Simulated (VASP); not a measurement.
# Si (P6_3/mmc) in VASP: notebook, part 2 of 3

VASP 6.6.1. The steps go on from the part before.

## (3) Relaxation of cell and atoms, revPBE+D4

The input, INCAR:

```
PREC = Accurate
ENCUT = 600
EDIFF = 1E-6
ISMEAR = -1
SIGMA = 0.05
LREAL = False
LASPH = True
NELM = 100
ALGO = Normal
ISIF = 3
LWAVE = False
LCHARG = False
GGA = RE
IVDW = 13
IBRION = 2
NSW = 60
EDIFFG = -0.01
```

The input, KPOINTS:

```
regular mesh
0
Gamma
  8 8 4
```

The input, POSCAR:

```
Si
1.0
    3.8313174605      0.0000000000      0.0000000000
   -1.9156587303      3.3180182508      0.0000000000
    0.0000000000      0.0000000000      6.3326220002
Si
4
Direct
    0.6666666667      0.3333333333      0.9369905000
    0.3333333333      0.6666666667      0.4369905000
    0.6666666667      0.3333333333      0.5630095000
    0.3333333333      0.6666666667      0.0630095000
```

Potentials or basis: VASP PAW PBE potentials, release 64 (Si).

The run is started by

```bash
$ cat potpaw_PBE.64/Si/POTCAR > POTCAR
$ mpirun -np 1 vasp_std > vasp.out
```

OUTCAR:

```text
PREC = Accurate
   ENCUT = 600
   EDIFF = 1E-6
   ISMEAR = -1
   LREAL = False
   LASPH = True
   NELM = 100
   ISIF = 3
   GGA = RE
   IVDW = 13
   IBRION = 2
   NSW = 60
   EDIFFG = -0.01

 ion  position               nearest neighbor table
   1  0.667  0.333  0.937-   4 2.35   4 2.35   4 2.35   3 2.37
   2  0.333  0.667  0.437-   3 2.35   3 2.35   3 2.35   4 2.37
   3  0.667  0.333  0.563-   2 2.35   2 2.35   2 2.35   1 2.37
   4  0.333  0.667  0.063-   1 2.35   1 2.35   1 2.35   2 2.37

  LATTYP: Found a hexagonal cell.
 ALAT       =     3.8313174605
 C/A-ratio  =     1.6528575524

  Lattice vectors:

 A1 = (   3.8313174605,   0.0000000000,   0.0000000000)
 A2 = (  -1.9156587303,   3.3180182508,   0.0000000000)
 A3 = (   0.0000000000,   0.0000000000,   6.3326220002)

Analysis of symmetry for initial positions (statically):
=====================================================================
 Subroutine PRICEL returns:
 Original cell was already a primitive cell.

 Routine SETGRP: Setting up the symmetry group for a
 hexagonal supercell.

 Subroutine GETGRP returns: Found 24 space group operations
 (whereof 12 operations were pure point group operations)
 out of a pool of 24 trial point group operations.

The static configuration has the point symmetry D_3d.
 The point group associated with its full space group is D_6h.

Analysis of symmetry for dynamics (positions and initial velocities):
=====================================================================
 Subroutine PRICEL returns:
[... 164 lines left out ...]
  energy without entropy =      -20.79979536  energy(sigma->0) =      -20.79985522

------------------------ aborting loop because EDIFF is reached ----------------------------------------

  DFT-D4 for vdW energy calculation

  Edisp (eV):   -2.33634
[... 159 lines left out ...]
--------------------------------------- Ionic step        5  -------------------------------------------

 number of electron      16.0000000 magnetization

 Free energy of the ion-electron system (eV)
  ---------------------------------------------------
  ext. energy  EPLUGINS =         0.00000000
  ---------------------------------------------------
  free energy    TOTEN  =       -20.74869365 eV

  energy without entropy =      -20.74849583  energy(sigma->0) =      -20.74859474

 E-fermi :   6.5638     XC(G=0):  -9.4288

 val. band max:        6.3792476205   @ k =   0.0000   0.0000   0.0000
 cond. band min:       6.7733681241   @ k =   0.5000   0.0000   0.0000
 fundamental gap:      0.3941205036
 Fermi energy:         6.5637824496

 k-point     1 :       0.0000    0.0000    0.0000
  band No.  band energies     occupation
      1      -6.0041      2.00000
      2      -3.6524      2.00000
      3      -0.9711      2.00000
      4       4.8179      2.00000
      5       4.8179      2.00000
      6       5.9981      1.99998
      7       6.3792      1.95131
      8       6.3792      1.95131
      9       7.5305      0.00000
     10       8.3630      0.00000
     11       8.3630      0.00000
     12       8.7670      0.00000
[... 331 lines left out ...]
 k-point    24 :       0.3750    0.0000    0.5000
  band No.  band energies     occupation
      1      -3.6557      2.00000
      2      -3.6557      2.00000
      3      -0.0858      2.00000
      4      -0.0858      2.00000
      5       3.6357      2.00000
      6       3.6357      2.00000
      7       4.0487      2.00000
      8       4.0487      2.00000
      9       7.4379      0.00000
     10       7.4379      0.00000
     11       8.6541      0.00000
     12       8.6541      0.00000

 [... further k-points ...]

------------------------ aborting loop because EDIFF is reached ----------------------------------------

  DFT-D4 for vdW energy calculation

  Edisp (eV):   -2.40555
[... 27 lines left out ...]
  FREE ENERGIE OF THE ION-ELECTRON SYSTEM (eV)
  ---------------------------------------------------
  free  energy   TOTEN  =       -23.1542466488 eV

  energy  without entropy=      -23.1540488231  energy(sigma->0) =      -23.15414774

 reached required accuracy - stopping structural energy minimisation
```

OSZICAR:

```text
N       E                     dE             d eps       ncg     rms          rms(c)
DAV:   1     0.378029428029E+02    0.37803E+02   -0.68554E+03   720   0.124E+03
DAV:   2    -0.187897146973E+02   -0.56593E+02   -0.52050E+02  1072   0.151E+02
DAV:   3    -0.210663676689E+02   -0.22767E+01   -0.22551E+01   924   0.302E+01
DAV:   4    -0.211011547737E+02   -0.34787E-01   -0.34729E-01   896   0.474E+00
[... 34 lines left out ...]
   4 F= -.23154229E+02 E0= -.23154131E+02  d E =-.179702E-01
       N       E                     dE             d eps       ncg     rms          rms(c)
DAV:   1    -0.207486956363E+02    0.10394E-03   -0.24572E-04   768   0.107E-01    0.774E-03
DAV:   2    -0.207486942552E+02    0.13811E-05   -0.12322E-05   904   0.233E-02    0.409E-03
DAV:   3    -0.207486936545E+02    0.60079E-06   -0.89898E-07   464   0.706E-03
   5 F= -.23154247E+02 E0= -.23154148E+02  d E =-.171810E-04
```

It took 62 s on 1 thread of Intel Xeon Platinum 8488C (Sapphire Rapids), shared host; peak memory 0.22 GiB.

Results:

- Free energy: -23.1542 eV
- Relaxed volume: 19.58 Å³/atom
- Relaxed cell: a = 3.796 Å, b = 3.796 Å, c = 6.277 Å, α = 90.00°, β = 90.00°, γ = 120.00°
- Space group after relaxing (to 0.05 Å): P6_3/mmc (No. 194)
- Energy gained by relaxing: 4.5 meV/atom
- Ionic steps: 5
- Pressure after relaxing: 0.0 GPa
- Band gap on the k mesh: 0.39 eV, indirect (least direct gap 1.15 eV)
- Dispersion energy per atom: -0.601 eV

Step by step:
```
step  energy change (eV)  largest force (eV/Å)  pressure (GPa)  volume (Å³)
   1              0.0000                0.0021           -2.53        80.50
   2             -0.0097                0.0210            1.89        76.86
   3             -0.0180                0.0134            0.01        78.29
   4             -0.0180                0.0132           -0.05        78.34
   5             -0.0180                0.0004           -0.05        78.33
```

Final structure:
```yaml
crystal:
  lattice:
    - [3.79620, 0.00000, 0.00000]
    - [-1.89810, 3.28761, 0.00000]
    - [0.00000, 0.00000, 6.27655]
  atoms:
    - { symbol: Si, position: [0.66667, 0.33333, 0.93689] }
    - { symbol: Si, position: [0.33333, 0.66667, 0.43689] }
    - { symbol: Si, position: [0.66667, 0.33333, 0.56311] }
    - { symbol: Si, position: [0.33333, 0.66667, 0.06311] }
```

Caveat: the PAW data sets were made with another functional, which shifts forces and pressure a little.

## (4) Relaxation of cell and atoms, revPBE

The input, INCAR:

```
SYSTEM = Si
ALGO = Normal ; EDIFF = 1E-7
EDIFFG = -0.01 ; ENCUT = 600
GGA = RE ; IBRION = 2
ISIF = 3 ; ISMEAR = -1
LASPH = .TRUE. ; LCHARG = .FALSE.
LREAL = .FALSE. ; LWAVE = .FALSE.
NELM = 80 ; NSW = 60
PREC = Accurate ; SIGMA = 0.05
```

The input, KPOINTS:

```
k-points
0
G
  8 8 4
  0 0 0
```

POSCAR is that of step 3.

Potentials or basis: VASP PAW PBE potentials, release 64 (Si).

The run is started by

```bash
$ cat potpaw_PBE.64/Si/POTCAR > POTCAR
$ mpirun -np 1 vasp_std > vasp.out
```

OUTCAR:

```text
SYSTEM = Si
   EDIFF = 1E-7
   EDIFFG = -0.01
   ENCUT = 600
   GGA = RE
   IBRION = 2
   ISIF = 3
   ISMEAR = -1
   LASPH = .TRUE.
   LREAL = .FALSE.
   NELM = 80
   NSW = 60
   PREC = Accurate

 ion  position               nearest neighbor table
   1  0.667  0.333  0.937-   4 2.35   4 2.35   4 2.35   3 2.37
   2  0.333  0.667  0.437-   3 2.35   3 2.35   3 2.35   4 2.37
   3  0.667  0.333  0.563-   2 2.35   2 2.35   2 2.35   1 2.37
   4  0.333  0.667  0.063-   1 2.35   1 2.35   1 2.35   2 2.37

  LATTYP: Found a hexagonal cell.
 ALAT       =     3.8313174605
 C/A-ratio  =     1.6528575524

  Lattice vectors:

 A1 = (   3.8313174605,   0.0000000000,   0.0000000000)
 A2 = (  -1.9156587303,   3.3180182508,   0.0000000000)
 A3 = (   0.0000000000,   0.0000000000,   6.3326220002)

[... 354 lines left out ...]
      1      -6.1745      2.00000
      2      -3.9562      2.00000
      3      -1.2438      2.00000
      4       4.3262      2.00000
      5       4.3262      2.00000
      6       5.4815      1.99998
      7       5.8044      1.98519
      8       5.8044      1.98519
      9       6.8145      0.00000
     10       7.8309      0.00000
     11       7.8309      0.00000
     12       8.1339      0.00000
[... 331 lines left out ...]
 k-point    24 :       0.3750    0.0000    0.5000
  band No.  band energies     occupation
      1      -3.9404      2.00000
      2      -3.9404      2.00000
      3      -0.4766      2.00000
      4      -0.4766      2.00000
      5       3.2152      2.00000
      6       3.2152      2.00000
      7       3.6036      2.00000
      8       3.6036      2.00000
      9       6.9051      0.00000
     10       6.9051      0.00000
     11       8.1339      0.00000
     12       8.1339      0.00000

 [... further k-points ...]

------------------------ aborting loop because EDIFF is reached ----------------------------------------

  FORCE on cell =-STRESS in cart. coord.  units (eV):
  Direction    XX          YY          ZZ          XY          YZ          ZX
  --------------------------------------------------------------------------------------
  -------------------------------------------------------------------------------------
  Total        0.0210394      0.0210394     -0.0085604     -0.0000000     -0.0000000      0.0000000
  in kB        0.4078635      0.4078635     -0.1659502     -0.0000000     -0.0000000      0.0000000
  external PRESSURE =       0.2165923 kB  Pullay stress =       0.0000000 kB
[... 19 lines left out ...]
  FREE ENERGIE OF THE ION-ELECTRON SYSTEM (eV)
  ---------------------------------------------------
  free  energy   TOTEN  =       -20.8158686289 eV

  energy  without entropy=      -20.8157928155  energy(sigma->0) =      -20.81583072

 reached required accuracy - stopping structural energy minimisation
```

CONTCAR:

```text
Si
   1.00000000000000
     3.8658516111393859   -0.0000000000005202   -0.0000000000000000
    -1.9329258056205940    3.3479257025532791    0.0000000000000000
     0.0000000000000000   -0.0000000000000000    6.3856799222262071
  Si
     4
Direct
     0.6666666667000030    0.3333333332999970    0.9371216963052501
     0.3333333332999970    0.6666666667000030    0.4371216963052502
     0.6666666667000030    0.3333333332999970    0.5628783036947499
     0.3333333332999970    0.6666666667000030    0.0628783036947498

  0.00000000E+00  0.00000000E+00  0.00000000E+00
  0.00000000E+00  0.00000000E+00  0.00000000E+00
  0.00000000E+00  0.00000000E+00  0.00000000E+00
  0.00000000E+00  0.00000000E+00  0.00000000E+00
```

It took 68 s on 1 thread of Intel Xeon Platinum 8488C (Sapphire Rapids), shared host; peak memory 0.22 GiB.

What came out:

```yaml
Free_energy: -20.8159 eV
Relaxed_volume: 20.66 Å³/atom
Relaxed_cell: a = 3.866 Å, b = 3.866 Å, c = 6.386 Å, α = 90.00°, β = 90.00°, γ = 120.00°
Space_group_after_relaxing_to_0.05_Å: P6_3/mmc (No. 194)
Energy_gained_by_relaxing: 4.0 meV/atom
Ionic_steps: 5
Pressure_after_relaxing: 0.0 GPa
Band_gap_on_the_k_mesh: 0.52 eV, indirect (least direct gap 1.01 eV)
```

Step by step:
| step | energy change (eV) | largest force (eV/Å) | pressure (GPa) | volume (Å³) |
| --- | --- | --- | --- | --- |
| 1 | 0.0000 | 0.0067 | 2.43 | 80.50 |
| 2 | -0.0093 | 0.0187 | -1.44 | 84.10 |
| 3 | -0.0159 | 0.0142 | 0.01 | 82.66 |
| 4 | -0.0159 | 0.0143 | -0.04 | 82.70 |
| 5 | -0.0160 | 0.0017 | 0.02 | 82.65 |

Final structure:
```xyz
4
Lattice="3.8659 0.0000 0.0000 -1.9329 3.3479 0.0000 0.0000 0.0000 6.3857" Properties=species:S:1:pos:R:3 pbc="T T T"
Si    1.9329    1.1160    5.9842
Si    0.0000    2.2319    2.7913
Si    1.9329    1.1160    3.5944
Si    0.0000    2.2319    0.4015
```

Levels at points of the mesh, in eV from the valence-band top:
| k point | band 6 | band 7 | band 8 | band 9 | band 10 | band 11 |
| --- | --- | --- | --- | --- | --- | --- |
| (0.00, 0.00, 0.00) | -0.32 | 0.00 | 0.00 | 1.01 | 2.03 | 2.03 |
| (0.50, 0.00, 0.00) | -2.97 | -2.86 | -1.40 | 0.52 | 2.34 | 3.07 |
| (0.00, 0.00, 0.50) | -0.90 | -0.90 | -0.90 | 1.78 | 1.78 | 2.99 |
| (0.50, 0.00, 0.50) | -2.38 | -2.35 | -2.35 | 0.98 | 0.98 | 1.74 |

Caveat: the PAW data sets were made with another functional, which shifts forces and pressure a little.

## (5) Relaxation of cell and atoms, BLYP

The input, INCAR:

```
SYSTEM = Si
  AGGAC = 1.0
  AGGAX = 1.0
  ALDAC = 0.0
  ALDAX = 1.0
  ALGO = Normal
  EDIFF = 1E-6
  EDIFFG = -0.01
  ENCUT = 600
  GGA = B5
  IBRION = 2
  ISIF = 3
  ISMEAR = -1
  LASPH = .TRUE.
  LCHARG = .FALSE.
  LREAL = .FALSE.
  LWAVE = .FALSE.
  NELM = 100
  NSW = 60
  PREC = Accurate
  SIGMA = 0.05
```

KPOINTS is that of step 4.

POSCAR is that of step 4.

The run is started by

```bash
$ cat potpaw_PBE.64/Si/POTCAR > POTCAR
$ mpirun -np 1 vasp_std > vasp.out
```

Wall time 1.8 min (1 thread of Intel Xeon Platinum 8488C (Sapphire Rapids), shared host); peak memory 0.22 GiB.

The run converged. Its results:

| Property | Result |
| --- | --- |
| Free energy | -18.9186 eV |
| Relaxed volume | 21.20 Å³/atom |
| Relaxed cell | a = 3.899 Å, b = 3.899 Å, c = 6.443 Å, α = 90.00°, β = 90.00°, γ = 120.00° |
| Space group after relaxing (to 0.05 Å) | P6_3/mmc (No. 194) |
| Energy gained by relaxing | 14.6 meV/atom |
| Ionic steps | 7 |
| Pressure after relaxing | 0.0 GPa |
| Band gap on the k mesh | 0.75 eV, indirect (least direct gap 1.02 eV) |

Step by step:
| step | energy change (eV) | largest force (eV/Å) | pressure (GPa) | volume (Å³) |
| --- | --- | --- | --- | --- |
| 1 | 0.0000 | 0.0037 | 4.57 | 80.50 |
| 2 | -0.0406 | 0.0233 | -2.17 | 87.37 |
| 3 | -0.0585 | 0.0163 | 0.00 | 84.81 |
| 4 | -0.0585 | 0.0161 | 0.08 | 84.72 |
| 5 | -0.0585 | 0.0003 | 0.08 | 84.72 |
| 6 | -0.0585 | 0.0024 | 0.08 | 84.72 |
| 7 | -0.0585 | 0.0009 | 0.00 | 84.81 |

Final structure:
```xyz
4
Lattice="3.8987 0.0000 0.0000 -1.9493 3.3763 0.0000 0.0000 0.0000 6.4432" Properties=species:S:1:pos:R:3 pbc="T T T"
Si    1.9493    1.1254    6.0382
Si    0.0000    2.2509    2.8166
Si    1.9493    1.1254    3.6267
Si    0.0000    2.2509    0.4051
```

Levels at points of the mesh, in eV from the valence-band top:
| k point | band 5 | band 6 | band 7 | band 8 | band 9 | band 10 | band 11 | band 12 |
| --- | --- | --- | --- | --- | --- | --- | --- | --- |
| (0.00, 0.00, 0.00) | -1.39 | -0.29 | 0.00 | 0.00 | 1.02 | 2.19 | 2.19 | 2.27 |
| (0.50, 0.00, 0.00) | -4.26 | -2.81 | -2.65 | -1.33 | 0.75 | 2.41 | 3.24 | 3.35 |
| (0.00, 0.00, 0.50) | -0.84 | -0.84 | -0.84 | -0.84 | 1.78 | 1.78 | 3.14 | 3.14 |
| (0.50, 0.00, 0.50) | -2.27 | -2.27 | -2.22 | -2.22 | 1.09 | 1.09 | 2.01 | 2.01 |

Caveat: the PAW data sets were made with another functional, which shifts forces and pressure a little. A k mesh can miss the band edges.

(Continued in part 3 of 3.)
